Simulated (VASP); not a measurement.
# CuPd (Pm-3m) in VASP: a series of runs

Runs on CuPd. Level: PBEsol. Tasks: single point.

All numbers are computed with VASP 6.6.1; they aren't measurements. Logs are shortened: lines on timing, memory, paths and dates and some standing lists are left out, and cuts for length are marked.

## (1) The cell of the first run

The structure is cubic, space group Pm-3m (No. 221). The conventional cell has a = 2.838 Å, b = 2.838 Å, c = 2.838 Å, α = 90.00°, β = 90.00°, γ = 90.00°. Cu (site symmetry m-3m) has 8 Pd at 2.46 Å and 6 Cu at 2.84 Å within 3.2 Å. Within 3.2 Å of Pd (site symmetry m-3m) lie 8 Cu at 2.46 Å and 6 Pd at 2.84 Å.

## (2) Single point, PBEsol (11.43 Å³/atom)

Input file INCAR:

```
  PREC = Accurate
  ENCUT = 520
  EDIFF = 1E-6
  ISMEAR = 0
  SIGMA = 0.1
  LREAL = False
  LASPH = True
  NELM = 80
  ALGO = Normal
  ISIF = 2
  LWAVE = False
  LCHARG = True
  GGA = PS
  LELF = True
  LVHAR = True
  NBANDS = 18
```

Input file KPOINTS:

```
Automatic mesh
0
Gamma
  14 14 14
```

Input file POSCAR:

```
CuPd
1.0
    2.8379286592      0.0000000000      0.0000000000
    0.0000000000      2.8379286592      0.0000000000
    0.0000000000      0.0000000000      2.8379286592
Cu Pd
1 1
Direct
    0.0000000000      0.0000000000      0.0000000000
    0.5000000000      0.5000000000      0.5000000000
```

Potentials or basis: VASP PAW PBE potentials, release 64 (Cu, Pd).

Run with:

```console
cat potpaw_PBE.64/Cu/POTCAR potpaw_PBE.64/Pd/POTCAR > POTCAR
mpirun -np 1 vasp_std > vasp.out
```

OUTCAR:

```text
PREC = Accurate
   ENCUT = 520
   EDIFF = 1E-6
   ISMEAR = 0
   LREAL = False
   LASPH = True
   NELM = 80
   ISIF = 2
   GGA = PS

 ion  position               nearest neighbor table
   1  0.000  0.000  0.000-   2 2.46   2 2.46   2 2.46   2 2.46   2 2.46   2 2.46   2 2.46   2 2.46

   2  0.500  0.500  0.500-   1 2.46   1 2.46   1 2.46   1 2.46   1 2.46   1 2.46   1 2.46   1 2.46

  LATTYP: Found a simple cubic cell.
 ALAT       =     2.8379286592

  Lattice vectors:

 A1 = (   2.8379286592,   0.0000000000,   0.0000000000)
 A2 = (   0.0000000000,   2.8379286592,   0.0000000000)
 A3 = (   0.0000000000,   0.0000000000,   2.8379286592)

Analysis of symmetry for initial positions (statically):
=====================================================================
 Subroutine PRICEL returns:
 Original cell was already a primitive cell.

 Routine SETGRP: Setting up the symmetry group for a
 simple cubic supercell.

 Subroutine GETGRP returns: Found 48 space group operations
 (whereof 48 operations were pure point group operations)
 out of a pool of 48 trial point group operations.

The static configuration has the point symmetry O_h .

Analysis of symmetry for dynamics (positions and initial velocities):
=====================================================================
 Subroutine PRICEL returns:
 Original cell was already a primitive cell.

 Routine SETGRP: Setting up the symmetry group for a
 simple cubic supercell.

 Subroutine GETGRP returns: Found 48 space group operations
 (whereof 48 operations were pure point group operations)
 out of a pool of 48 trial point group operations.

The dynamic configuration has the point symmetry O_h .

 Subroutine INISYM returns: Found 48 space group operations
 (whereof 48 operations are pure point group operations),
 and found     1 'primitive' translations

----------------------------------------------------------------------------------------

                                     Primitive cell

  volume of cell :      22.8562

  direct lattice vectors                    reciprocal lattice vectors
     2.837928659  0.000000000  0.000000000     0.352369675  0.000000000  0.000000000
     0.000000000  2.837928659  0.000000000     0.000000000  0.352369675  0.000000000
     0.000000000  0.000000000  2.837928659     0.000000000  0.000000000  0.352369675

  length of vectors
     2.837928659  2.837928659  2.837928659     0.352369675  0.352369675  0.352369675

  position of ions in fractional coordinates (direct lattice)
     0.000000000  0.000000000  0.000000000
     0.500000000  0.500000000  0.500000000

  ion indices of the primitive-cell ions
   primitive index   ion index
                 1           1
                 2           2

----------------------------------------------------------------------------------------

 KPOINTS: Automatic mesh

Automatic generation of k-mesh.
 Grid dimensions read from file:
 generate k-points for:   14   14   14

 Generating k-lattice:

  Cartesian coordinates                     Fractional coordinates (reciprocal lattice)
     0.025169263  0.000000000  0.000000000     0.071428571  0.000000000  0.000000000
     0.000000000  0.025169263  0.000000000     0.000000000  0.071428571  0.000000000
     0.000000000  0.000000000  0.025169263     0.000000000  0.000000000  0.071428571

  Length of vectors
     0.025169263  0.025169263  0.025169263

  Shift w.r.t. Gamma in fractional coordinates (k-lattice)
     0.000000000  0.000000000  0.000000000

 Subroutine IBZKPT returns following result:
 ===========================================

 Found    120 irreducible k-points:

 Following reciprocal coordinates:
            Coordinates               Weight
  0.000000  0.000000  0.000000      1.000000
  0.071429  0.000000  0.000000      6.000000
  0.142857  0.000000  0.000000      6.000000
  0.214286  0.000000  0.000000      6.000000
  0.285714  0.000000  0.000000      6.000000
  0.357143  0.000000  0.000000      6.000000
[... 16 lines left out ...]
  0.285714  0.214286  0.000000     24.000000
  0.357143  0.214286  0.000000     24.000000
 [... further k-points ...]
   k-points           NKPTS =    120   k-points in BZ     NKDIM =    120   number of bands    NBANDS=     18
   number of dos      NEDOS =    301   number of ions     NIONS =      2
   total plane-waves  NPLWV =  13824
   dimension x,y,z NGX =    24 NGY =   24 NGZ =   24
   dimension x,y,z NGXF=    48 NGYF=   48 NGZF=   48
   ions per type =               1   1
   NGX,Y,Z   is equivalent  to a cutoff of  14.06, 14.06, 14.06 a.u.
   NGXF,Y,Z  is equivalent  to a cutoff of  28.12, 28.12, 28.12 a.u.
 SYSTEM =  unknown system
   PREC   = accura    normal or accurate (medium, high low for compatibility)
   ISTART =      0    job   : 0-new  1-cont  2-samecut
   ICHARG =      2    charge: 1-file 2-atom 10-const
   ISPIN  =      1    spin polarized calculation?
   LNONCOLLINEAR =      F non collinear calculations
   LSORBIT =      F    spin-orbit coupling
   LASPH  =      T    aspherical Exc in radial PAW
   ENCUT  =  520.0 eV  38.22 Ry    6.18 a.u.   5.28  5.28  5.28*2*pi/ulx,y,z
   NELM   =     80;   NELMIN=  2; NELMDL= -5     # of ELM steps
   EDIFF  = 0.1E-05   stopping-criterion for ELM
   LREAL  =      F    real-space projection
[... 7 lines left out ...]
   TEBEG  =    0.0;   TEEND  =   0.0 temperature during run
   PSTRESS=    0.0 pullay stress
   NELECT =      21.0000    total number of electrons
   NUPDOWN=      -1.0000    fix difference up-down
   EMIN   =  10.00;   EMAX   =-10.00  energy-range for DOS
   EFERMI =   0.00;   METHOD = LEGACY
   ISMEAR =     0;   SIGMA  =   0.10  broadening in eV -4-tet -1-fermi 0-gaus
   EFERMI_NEDOS =   21; number of points for ismear=-14 and -15
   IALGO  =     38    algorithm
   IMIX   =      4    mixing-type and parameters
     AMIX     =   0.40;   BMIX     =  1.00
     AMIX_MAG =   1.60;   BMIX_MAG =  1.00
  volume/ion in A,a.u.               =      11.43        77.12
  Fermi-wavevector in a.u.,A,eV,Ry     =   1.591524  3.007544 34.462847  2.532948
  Thomas-Fermi vector in A             =   2.690051
   LORBIT       =      0    0 simple, 1 ext, 2 COOP (PROOUT), +10 PAW based schemes
   GGA     = PS    functional components
   LHFCALC =     F    Hartree Fock is set to
   AEXX    =    0.0000 exact exchange contribution
   IVDW    =     0    specifies the selected vdW correction
   LEPSILON=     F    determine dielectric tensor
   LRPA    =     F    only Hartree local field effects (RPA)
 non-spin polarized calculation
 Gauss-broadening in eV      SIGMA  =   0.10
  energy-cutoff  :      520.00
  volume of cell :       22.86
 maximum number of plane-waves:       628
 NGX is ok and might be reduce to    24
   NGX = 11   NGY = 11   NGZ = 11

 number of electron      20.9999988 magnetization

 Free energy of the ion-electron system (eV)
  ---------------------------------------------------
  ext. energy  EPLUGINS =         0.00000000
  ---------------------------------------------------
  free energy    TOTEN  =       -10.20875077 eV

  energy without entropy =      -10.20158830  energy(sigma->0) =      -10.20516953

 E-fermi :  10.6081     XC(G=0): -14.0872

 val. band max:       10.5950081147   @ k =   0.3571   0.2857   0.0000
 cond. band min:      10.6100618729   @ k =   0.3571   0.2857   0.1429
 fundamental gap:      0.0150537582
 Fermi energy:        10.6081390027

 k-point     1 :       0.0000    0.0000    0.0000
  band No.  band energies     occupation
      1       1.6002      2.00000
      2       4.9007      2.00000
      3       4.9007      2.00000
      4       7.5944      2.00000
      5       7.5944      2.00000
      6       7.5944      2.00000
[... 10 lines left out ...]
     17      30.4408      0.00000
     18      33.4425      0.00000

 k-point     2 :       0.0714    0.0000    0.0000
  band No.  band energies     occupation
      1       1.7120      2.00000
      2       4.9487      2.00000
      3       4.9653      2.00000
      4       7.5923      2.00000
      5       7.5923      2.00000
      6       7.6262      2.00000
[... 10 lines left out ...]
     17      30.8701      0.00000
     18      33.4165      0.00000

 k-point     3 :       0.1429    0.0000    0.0000
  band No.  band energies     occupation
      1       2.0406      2.00000
      2       5.0906      2.00000
      3       5.1476      2.00000
      4       7.5895      2.00000
      5       7.5895      2.00000
      6       7.7201      2.00000
[... 10 lines left out ...]
     17      32.3762      0.00000
     18      33.2907      0.00000

 k-point     4 :       0.2143    0.0000    0.0000
  band No.  band energies     occupation
      1       2.5636      2.00000
      2       5.3195      2.00000
      3       5.4117      2.00000
      4       7.5962      2.00000
      5       7.5962      2.00000
      6       7.8707      2.00000
[... 10 lines left out ...]
     17      33.1853      0.00000
     18      33.5916      0.00000

 k-point     5 :       0.2857    0.0000    0.0000
  band No.  band energies     occupation
      1       3.2402      2.00000
      2       5.6229      2.00000
      3       5.6937      2.00000
      4       7.6272      2.00000
      5       7.6272      2.00000
      6       8.0689      2.00000
[... 10 lines left out ...]
     17      32.8796      0.00000
     18      32.8798      0.00000

 k-point     6 :       0.3571    0.0000    0.0000
  band No.  band energies     occupation
      1       4.0006      2.00000
      2       5.9014      2.00000
      3       5.9780      2.00000
      4       7.6986      2.00000
      5       7.6986      2.00000
      6       8.0827      2.00000
[... 10 lines left out ...]
     17      31.5582      0.00000
     18      31.5582      0.00000

 k-point     7 :       0.4286    0.0000    0.0000
  band No.  band energies     occupation
      1       4.7168      2.00000
      2       5.9367      2.00000
      3       6.3330      2.00000
      4       7.7084      2.00000
      5       7.8212      2.00000
      6       7.8212      2.00000
[... 10 lines left out ...]
     17      29.9512      0.00000
     18      29.9512      0.00000

 k-point     8 :       0.5000    0.0000    0.0000
  band No.  band energies     occupation
      1       5.0857      2.00000
      2       5.8576      2.00000
      3       6.5216      2.00000
      4       7.5129      2.00000
      5       7.9389      2.00000
      6       7.9389      2.00000
[... 10 lines left out ...]
     17      28.4354      0.00000
     18      28.5453      0.00000
[... 229 lines left out ...]
     17      31.1694      0.00000
     18      31.8129      0.00000

 k-point    20 :       0.4286    0.1429    0.0000
  band No.  band energies     occupation
      1       4.8770      2.00000
      2       5.7257      2.00000
      3       6.5405      2.00000
      4       7.2876      2.00000
      5       7.4440      2.00000
      6       7.7838      2.00000
[... 10 lines left out ...]
     17      30.1754      0.00000
     18      31.3505      0.00000

 k-point    21 :       0.5000    0.1429    0.0000
  band No.  band energies     occupation
      1       5.2993      2.00000
      2       5.5042      2.00000
      3       6.6747      2.00000
      4       7.3588      2.00000
      5       7.3738      2.00000
      6       7.6287      2.00000
[... 10 lines left out ...]
     17      28.7401      0.00000
     18      31.4658      0.00000

 k-point    22 :       0.2143    0.2143    0.0000
  band No.  band energies     occupation
      1       3.3814      2.00000
      2       5.5507      2.00000
      3       5.9823      2.00000
      4       7.0970      2.00000
      5       7.4943      2.00000
      6       8.4127      2.00000
[... 10 lines left out ...]
     17      31.5556      0.00000
     18      32.6148      0.00000

 k-point    23 :       0.2857    0.2143    0.0000
  band No.  band energies     occupation
      1       3.9021      2.00000
      2       5.6251      2.00000
      3       6.3484      2.00000
      4       6.9891      2.00000
      5       7.5406      2.00000
      6       8.0360      2.00000
[... 10 lines left out ...]
     17      31.2342      0.00000
     18      33.0995      0.00000

 k-point    24 :       0.3571    0.2143    0.0000
  band No.  band energies     occupation
      1       4.4261      2.00000
      2       5.6201      2.00000
      3       6.6925      2.00000
      4       6.9456      2.00000
      5       7.6431      2.00000
      6       7.6638      2.00000
[... 10 lines left out ...]
     17      30.8571      0.00000
     18      32.0711      0.00000

 [... further k-points ...]

------------------------ aborting loop because EDIFF is reached ----------------------------------------

  FORCE on cell =-STRESS in cart. coord.  units (eV):
  Direction    XX          YY          ZZ          XY          YZ          ZX
  --------------------------------------------------------------------------------------
  -------------------------------------------------------------------------------------
  Total        4.7498719      4.7498719      4.7498719     -0.0000000      0.0000000     -0.0000000
  in kB      332.9569297    332.9569297    332.9569297     -0.0000000      0.0000000     -0.0000000
  external PRESSURE =     332.9569297 kB  Pullay stress =       0.0000000 kB

 VOLUME and BASIS-vectors are now :
 -----------------------------------------------------------------------------
  energy-cutoff  :      520.00
  volume of cell :       22.86
      direct lattice vectors                 reciprocal lattice vectors
     2.837928659  0.000000000  0.000000000     0.352369675  0.000000000  0.000000000
     0.000000000  2.837928659  0.000000000     0.000000000  0.352369675  0.000000000
     0.000000000  0.000000000  2.837928659     0.000000000  0.000000000  0.352369675

 POSITION                                       TOTAL-FORCE (eV/Angst)
 -----------------------------------------------------------------------------------
      0.00000      0.00000      0.00000         0.000000      0.000000      0.000000
      1.41896      1.41896      1.41896         0.000000      0.000000      0.000000
 -----------------------------------------------------------------------------------
    total drift:                                0.000000      0.000000     -0.000000

  FREE ENERGIE OF THE ION-ELECTRON SYSTEM (eV)
  ---------------------------------------------------
  free  energy   TOTEN  =       -10.2087507673 eV

  energy  without entropy=      -10.2015883005  energy(sigma->0) =      -10.20516953
```

It took 61 s on 1 thread of Intel Xeon 8259CL, shared host; peak memory 0.18 GiB.

Results:

```yaml
Free_energy: -10.2088 eV
Pressure: 33.3 GPa
Band_gap_on_the_k_mesh: zero (an odd number of electrons rules out a gap without spin polarisation)
```

Levels at points of the mesh, in eV from the Fermi level:
| k point | band 7 | band 8 | band 9 | band 10 | band 11 | band 12 | band 13 | band 14 |
| --- | --- | --- | --- | --- | --- | --- | --- | --- |
| (0.00, 0.00, 0.00) | -1.35 | -1.35 | -0.09 | -0.09 | -0.09 | 9.58 | 9.58 | 9.58 |
| (0.50, 0.00, 0.00) | -2.43 | -2.43 | -1.98 | -1.22 | -0.71 | 1.38 | 15.31 | 17.45 |
| (0.50, 0.50, 0.00) | -1.24 | -0.23 | 0.10 | 0.10 | 0.52 | 0.52 | 8.09 | 8.12 |
| (0.50, 0.50, 0.50) | -1.49 | -1.49 | -0.16 | -0.16 | 7.26 | 8.65 | 8.65 | 8.65 |

Caveat: the cell stands under pressure; the PAW data sets were made with another functional, which shifts forces and pressure a little.

(Continued in part 2 of 2.)
